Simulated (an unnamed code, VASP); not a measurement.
# NiTe (Imgreite): VASP beside the unnamed code

One calculation is typed for both programs; each brings its own data sets and cutoff. How far apart do they land? The cell comes out of the VASP series on this material, whose earlier steps may have relaxed, scaled or displaced it; both programs get it as it stands.

Main program and level: unnamed code; plane waves, with VASP 6.6.1 beside it; relaxation of cell and atoms at LDA.

## 1. Set-up

The structure is hexagonal, space group P6_3/mmc (No. 194). Conventional cell: a = 3.937 Å, b = 3.937 Å, c = 5.139 Å, α = 90.00°, β = 90.00°, γ = 120.00°. Nearest to Te lie 6 Ni at 2.61 Å. Ni has 2 Ni at 2.57 Å and 6 Te at 2.61 Å nearest. Farther neighbours and most contacts between anions are not listed.

Structure file:

```xyz
4
Lattice="3.9365 0.0000 0.0000 -1.9683 3.4091 0.0000 0.0000 0.0000 5.1393" Properties=species:S:1:pos:R:3 pbc="T T T"
Te    1.9683    1.1364    3.8545
Te    0.0000    2.2728    1.2848
Ni    0.0000    0.0000    2.5697
Ni    0.0000    0.0000    0.0000
```

## 2. VASP: relaxation of cell and atoms, LDA

The relaxed volume is the usual yardstick between codes: its relative difference is about their pressure difference at one cell divided by the bulk modulus.

Lines of VASP's logs that name or quote its potential files are left out.

File INCAR:

```
SYSTEM = NiTe
PREC = Accurate
ENCUT = 450
EDIFF = 1E-06
NELM = 100
ISMEAR = 0
SIGMA = 0.05
LREAL = .FALSE.
ALGO = Normal
GGA = CA
NBANDS = 24
ISPIN = 2
MAGMOM = 0 0 0 0
LASPH = .TRUE.
LMAXMIX = 4
LORBIT = 11
LWAVE = .FALSE.
LCHARG = .FALSE.
KPAR = 8
IBRION = 2
NSW = 50
ISIF = 3
EDIFFG = -0.006
```

File POSCAR:

```
NiTe
1.0
    3.9365337477      0.0000000000      0.0000000000
   -1.9682668739      3.4091382284      0.0000000000
    0.0000000000      0.0000000000      5.1393174058
Te Ni
2 2
Direct
    0.6666666667      0.3333333333      0.7500000000
    0.3333333333      0.6666666667      0.2500000000
    0.0000000000      0.0000000000      0.5000000000
    0.0000000000      0.0000000000      0.0000000000
```

File KPOINTS:

```
Automatic mesh
0
Gamma
12 12 6
0 0 0
```

The projector-augmented-wave data sets are Te and Ni (LDA family, release 64).

Run with:

```console
mpirun -np 8 vasp_std
```

Numbers of over 12 decimals in the logs are rounded to 6 here.

Log:

```text
[banner, memory and clock lines left out]
running    8 mpi-ranks, on    1 nodes
 distrk:  each k-point on    1 cores,    8 groups
 distr:  one band on    1 cores,    1 groups

 POSCAR found type information on POSCAR TeNi
 POSCAR found :  2 types and       4 ions
|                                                                             |
|           W    W    AA    RRRRR   N    N  II  N    N   GGGG   !!!           |
|           W    W   A  A   R    R  NN   N  II  NN   N  G    G  !!!           |
|           W    W  A    A  R    R  N N  N  II  N N  N  G       !!!           |
|           W WW W  AAAAAA  RRRRR   N  N N  II  N  N N  G  GGG   !            |
|           WW  WW  A    A  R   R   N   NN  II  N   NN  G    G                |
|           W    W  A    A  R    R  N    N  II  N    N   GGGG   !!!           |
|                                                                             |
|     For optimal performance we recommend to set                             |
|       NCORE = 2 up to number-of-cores-per-socket                            |
|     NCORE specifies how many cores store one orbital (NPAR=cpu/NCORE).      |
|     This setting can greatly improve the performance of VASP for DFT.       |
|     The default, NCORE=1 might be grossly inefficient on modern             |
|     multi-core architectures or massively parallel machines. Do your        |
|     Unfortunately you need to use the default for GW and RPA                |
|     calculations (for HF NCORE is supported but not extensively tested      |
|     yet).                                                                   |
|                                                                             |

 LDA part: xc-table for (Slater(with rela. corr.)+CA(PZ))
 , standard interpolation
 POSCAR, INCAR and KPOINTS ok, starting setup
 FFT: planning ... GRIDC
 FFT: planning ... GRID_SOFT
 FFT: planning ... GRID
 WAVECAR not read
 entering main loop
       N       E                     dE             d eps       ncg     rms          rms(c)
DAV:   1     0.179069565210E+03    0.17907E+03   -0.12159E+04  7328   0.126E+03
DAV:   2    -0.112017600692E+02   -0.19027E+03   -0.17876E+03  7536   0.277E+02
DAV:   3    -0.224921060374E+02   -0.11290E+02   -0.10888E+02  9376   0.806E+01
DAV:   4    -0.227974252751E+02   -0.30532E+00   -0.30500E+00  8800   0.125E+01
DAV:   5    -0.228062385919E+02   -0.88133E-02   -0.88128E-02  9944   0.215E+00    0.175E+01
DAV:   6    -0.238894302481E+02   -0.10832E+01   -0.13482E+01  7976   0.670E+01    0.152E+01
DAV:   7    -0.218430370967E+02    0.20464E+01   -0.64794E+00  8632   0.550E+01    0.634E+00
DAV:   8    -0.217858960046E+02    0.57141E-01   -0.52545E-01  8728   0.539E+00    0.213E+00
DAV:   9    -0.217716095228E+02    0.14286E-01   -0.29732E-02  9904   0.280E+00    0.142E+00
DAV:  10    -0.217716404118E+02   -0.30889E-04   -0.30548E-03  8640   0.465E-01    0.101E+00
DAV:  11    -0.217689947982E+02    0.26456E-02   -0.35417E-03 10336   0.107E+00    0.130E-01
DAV:  12    -0.217691116800E+02   -0.11688E-03   -0.10825E-03  7984   0.172E-01    0.185E-01
DAV:  13    -0.217690845023E+02    0.27178E-04   -0.31809E-05 11128   0.827E-02    0.800E-02
DAV:  14    -0.217690812921E+02    0.32102E-05   -0.10827E-05 11312   0.345E-02    0.534E-03
DAV:  15    -0.217690812226E+02    0.69544E-07   -0.72672E-07  4616   0.614E-03
   1 F= -.21769081E+02 E0= -.21766048E+02  d E =-.217691E+02  mag=    -0.0000
 curvature:   0.00 expect dE= 0.000E+00 dE for cont linesearch  0.000E+00
 trial: gam= 0.00000 g(F)=  0.126E-46 g(S)=  0.623E-06 ort = 0.000E+00 (trialstep = 0.100E+01)
 search vector abs. value=  0.623E-06
 reached required accuracy - stopping structural energy minimisation
```

OUTCAR, selected parts (step 2):

```text
ion  position               nearest neighbor table
   1  0.667  0.333  0.750-   3 2.61   4 2.61   3 2.61   4 2.61   3 2.61   4 2.61   2 3.43   2 3.43
                             2 3.43   2 3.43   2 3.43   2 3.43
   2  0.333  0.667  0.250-   3 2.61   4 2.61   3 2.61   4 2.61   3 2.61   4 2.61   1 3.43   1 3.43
                             1 3.43   1 3.43   1 3.43   1 3.43
   3  0.000  0.000  0.500-   4 2.57   4 2.57   1 2.61   2 2.61   1 2.61   2 2.61   1 2.61   2 2.61

  LATTYP: Found a hexagonal cell.
 ALAT       =     3.9365337477
 C/A-ratio  =     1.3055438452

 Subroutine GETGRP returns: Found 24 space group operations
 (whereof 12 operations were pure point group operations)

The static configuration has the point symmetry D_3d.
 The point group associated with its full space group is D_6h.

 Found     76 irreducible k-points:

   k-points           NKPTS =     76   k-points in BZ     NKDIM =     76   number of bands    NBANDS=     24

   dimension x,y,z NGX =    28 NGY =   28 NGZ =   36
   dimension x,y,z NGXF=    56 NGYF=   56 NGZF=   72

   ENCUT  =  450.0 eV  33.07 Ry    5.75 a.u.   6.81  6.81  8.89*2*pi/ulx,y,z

   NELECT =      32.0000    total number of electrons

 k-points in reciprocal lattice and weights: Automatic mesh
   0.00000000  0.00000000  0.00000000       0.001
   0.08333333  0.00000000  0.00000000       0.007
   0.16666667  0.00000000  0.00000000       0.007
   0.25000000  0.00000000  0.00000000       0.007
   0.33333333  0.00000000  0.00000000       0.007
   0.41666667  0.00000000  0.00000000       0.007
   0.50000000  0.00000000  0.00000000       0.003
   0.08333333  0.08333333  0.00000000       0.007
   0.16666667  0.08333333  0.00000000       0.014
[...]
0.33333333  0.25000000  0.50000000       0.014
   0.33333333  0.33333333  0.50000000       0.002

 average (electrostatic) potential at core
       1 -85.6740       2 -85.6740       3 -80.8887       4 -80.8887

 E-fermi :  10.3648

 spin component 1
 k-point     1 :       0.0000    0.0000    0.0000
  band No.  band energies     occupation
    ...
     11       9.0076      1.00000
     12       9.0076      1.00000
     13       9.2577      1.00000
     14       9.2577      1.00000
     15      10.1996      1.00000
     16      11.7197      0.00000
     17      11.7197      0.00000
     18      11.9271      0.00000
     19      12.3319      0.00000
     20      14.1669      0.00000
    ...

 k-point     2 :       0.0833    0.0000    0.0000
  band No.  band energies     occupation
    ...
     11       8.8941      1.00000
     12       9.0009      1.00000
     13       9.0081      1.00000
     14       9.1686      1.00000
     15      10.1684      1.00000
     16      11.2471      0.00000
     17      11.8154      0.00000
     18      11.9175      0.00000
     19      13.0844      0.00000
     20      14.6182      0.00000
    ...

 k-point     3 :       0.1667    0.0000    0.0000
  band No.  band energies     occupation
    ...
     11       8.4756      1.00000
     12       8.9464      1.00000
     13       8.9851      1.00000
     14       9.0097      1.00000
     15      10.0611      1.00000
     16      10.7007      0.00000
     17      11.8017      0.00000
     18      12.0442      0.00000
     19      13.7781      0.00000
     20      14.9204      0.00000
    ...

 k-point     4 :       0.2500    0.0000    0.0000
  band No.  band energies     occupation
    ...
     12       8.6791      1.00000
     13       8.9664      1.00000
     14       9.0127      1.00000
     15       9.8184      1.00000
     16      10.1740      1.00000
     17      11.4896      0.00000
     18      12.2996      0.00000
     19      13.6389      0.00000
     20      15.3287      0.00000
     21      15.3663      0.00000
    ...

 k-point     5 :       0.3333    0.0000    0.0000
  band No.  band energies     occupation
    ...
     12       8.4415      1.00000
     13       8.9484      1.00000
     14       9.0171      1.00000
     15       9.3735      1.00000
     16       9.7261      1.00000
     17      11.1572      0.00000
     18      12.5082      0.00000
     19      13.4018      0.00000
     20      15.0298      0.00000
     21      15.1576      0.00000
    ...

 k-point     6 :       0.4167    0.0000    0.0000
  band No.  band energies     occupation
    ...
     12       8.4075      1.00000
     13       8.8621      1.00000
     14       8.9544      1.00000
     15       9.0214      1.00000
     16       9.4436      1.00000
     17      10.9779      0.00000
     18      12.6387      0.00000
     19      13.2835      0.00000
     20      14.6762      0.00000
     21      15.0120      0.00000
    ...

  Total       -0.0013741     -0.0013741     -0.0069202      0.0000000      0.0000000      0.0000000
  in kB       -0.0319195     -0.0319195     -0.1607544      0.0000000      0.0000000      0.0000000
  external PRESSURE =      -0.0748645 kB  Pullay stress =       0.0000000 kB

  energy-cutoff  :      450.00
  volume of cell :       68.97
      direct lattice vectors                 reciprocal lattice vectors
     3.936533748  0.000000000  0.000000000     0.254030592  0.146664631  0.000000000
    -1.968266874  3.409138228  0.000000000     0.000000000  0.293329262  0.000000000
     0.000000000  0.000000000  5.139317406     0.000000000  0.000000000  0.194578369

 POSITION                                       TOTAL-FORCE (eV/Angst)
 -----------------------------------------------------------------------------------
      1.96827      1.13638      3.85449         0.000000      0.000000      0.000000
     -0.00000      2.27276      1.28483         0.000000     -0.000000      0.000000
      0.00000      0.00000      2.56966        -0.000000      0.000000      0.000000
      0.00000      0.00000      0.00000        -0.000000      0.000000      0.000000
 -----------------------------------------------------------------------------------
    total drift:                               -0.000000      0.000000      0.000000

  FREE ENERGIE OF THE ION-ELECTRON SYSTEM (eV)
  ---------------------------------------------------
  free  energy   TOTEN  =       -21.7690812226 eV

  energy  without entropy=      -21.7630153399  energy(sigma->0) =      -21.76604828

 reached required accuracy - stopping structural energy minimisation

 total charge
# of ion       s       p       d       tot
------------------------------------------
    1        1.393   1.899   0.111   3.403
    2        1.393   1.899   0.111   3.403
    3        0.427   0.470   8.514   9.411
    4        0.427   0.470   8.514   9.411
--------------------------------------------------
tot          3.641   4.737  17.251  25.629

 magnetization (x)
# of ion       s       p       d       tot
------------------------------------------
    1        0.000   0.000   0.000   0.000
    2        0.000   0.000   0.000   0.000
    3        0.000   0.000  -0.000  -0.000
    4        0.000   0.000  -0.000  -0.000
--------------------------------------------------
tot          0.000   0.000  -0.000   0.000

[... 1 further part left out ...]
```

CONTCAR:

```
NiTe
   1.00000000000000
     3.9365337477000000    0.0000000000000000    0.0000000000000000
    -1.9682668739000000    3.4091382283999998    0.0000000000000000
     0.0000000000000000    0.0000000000000000    5.1393174058000000
  Te              Ni
     2     2
Direct
     0.6666666667000030    0.3333333332999970    0.7500000000000000
     0.3333333332999970    0.6666666667000030    0.2500000000000000
     0.0000000000000000    0.0000000000000000    0.5000000000000000
     0.0000000000000000    0.0000000000000000    0.0000000000000000
```

This run allows spin, but its moments start at zero, where symmetry between the spins tends to hold them, although Ni can carry a moment.

(Continued in part 2 of 2.)

[Lines on the potential files, build, host, timing and source positions are cut from VASP's logs without a mark.]

[Logs are printed without paths, hosts, clocks, repeated set-up lines and the standing remarks that a program may print on its own settings, such as how far it seeks lower states.]

[Hosts, paths, dates, database ids (printed as entryN), source tags and the programs' standing remarks are cut or masked in the printed files.]
